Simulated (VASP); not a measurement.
**LiSn: single point with PBE**

LiSn, a slab with vacuum:

```
CELL_PARAMETERS angstrom
3.18000 0.00000 0.00000
0.00000 5.17000 0.00000
0.00000 0.00000 27.58901
ATOMIC_POSITIONS crystal
Sn 0.00000 0.98660 0.27185
Sn 0.00000 0.62516 0.36419
Sn 0.00000 0.26371 0.45654
Sn 0.00000 0.61176 0.54346
Sn 0.00000 0.25031 0.63581
Sn 0.00000 0.88887 0.72815
Li 0.50000 0.48810 0.27293
Li 0.50000 0.12516 0.36419
Li 0.50000 0.76221 0.45546
Li 0.50000 0.11326 0.54454
Li 0.50000 0.75031 0.63581
Li 0.50000 0.38737 0.72707
```

The cell isn't the ideal one: the (0 0 1) slab of LiSn, cut from the database cell, not relaxed.

```json
{
  "Program": "VASP 6.6.1",
  "Task": "single point",
  "Functional": "PBE",
  "Potentials or basis": "VASP PAW PBE potentials, release 64 (Sn_d, Li_sv)",
  "Cutoff": "520 eV",
  "k mesh": "8 × 5 × 1",
  "Occupations": "fermi-dirac, width 0.05 eV",
  "Spin": "no spin polarisation",
  "Dipole correction": "yes",
  "Further INCAR settings": "ALGO = Normal; EDIFF = 1e-07; NBANDS = 63"
}
```

```json
{
 "Largest force": "0.351 eV/Å",
 "Band gap on the k mesh": "none (metal or under the smearing width)"
}
```

Forces in eV/Å, atoms in the order of the input:
```
Sn   0.000 -0.008 -0.038
Sn   0.000  0.145 -0.038
Sn   0.000 -0.329 -0.124
Sn   0.000  0.329  0.124
Sn   0.000 -0.145  0.038
Sn   0.000  0.008  0.038
Li   0.000 -0.069  0.027
Li   0.000  0.027  0.026
Li   0.000  0.143 -0.097
Li   0.000 -0.143  0.097
Li   0.000 -0.027 -0.026
Li   0.000  0.069 -0.027
```

Levels at points of the mesh, in eV from the Fermi level:
| k point | band 49 | band 50 | band 51 | band 52 | band 53 | band 54 |
| --- | --- | --- | --- | --- | --- | --- |
| (0.00, 0.00, 0.00) | -1.27 | -0.89 | -0.79 | 0.68 | 1.48 | 1.71 |
| (0.50, 0.00, 0.00) | -0.50 | -0.23 | -0.11 | 0.56 | 0.79 | 1.11 |

Wall time 20 min on 1 thread of Intel(R) Xeon(R) Platinum 8488C (Sapphire Rapids), on a shared host, peak memory 0.61 GiB.
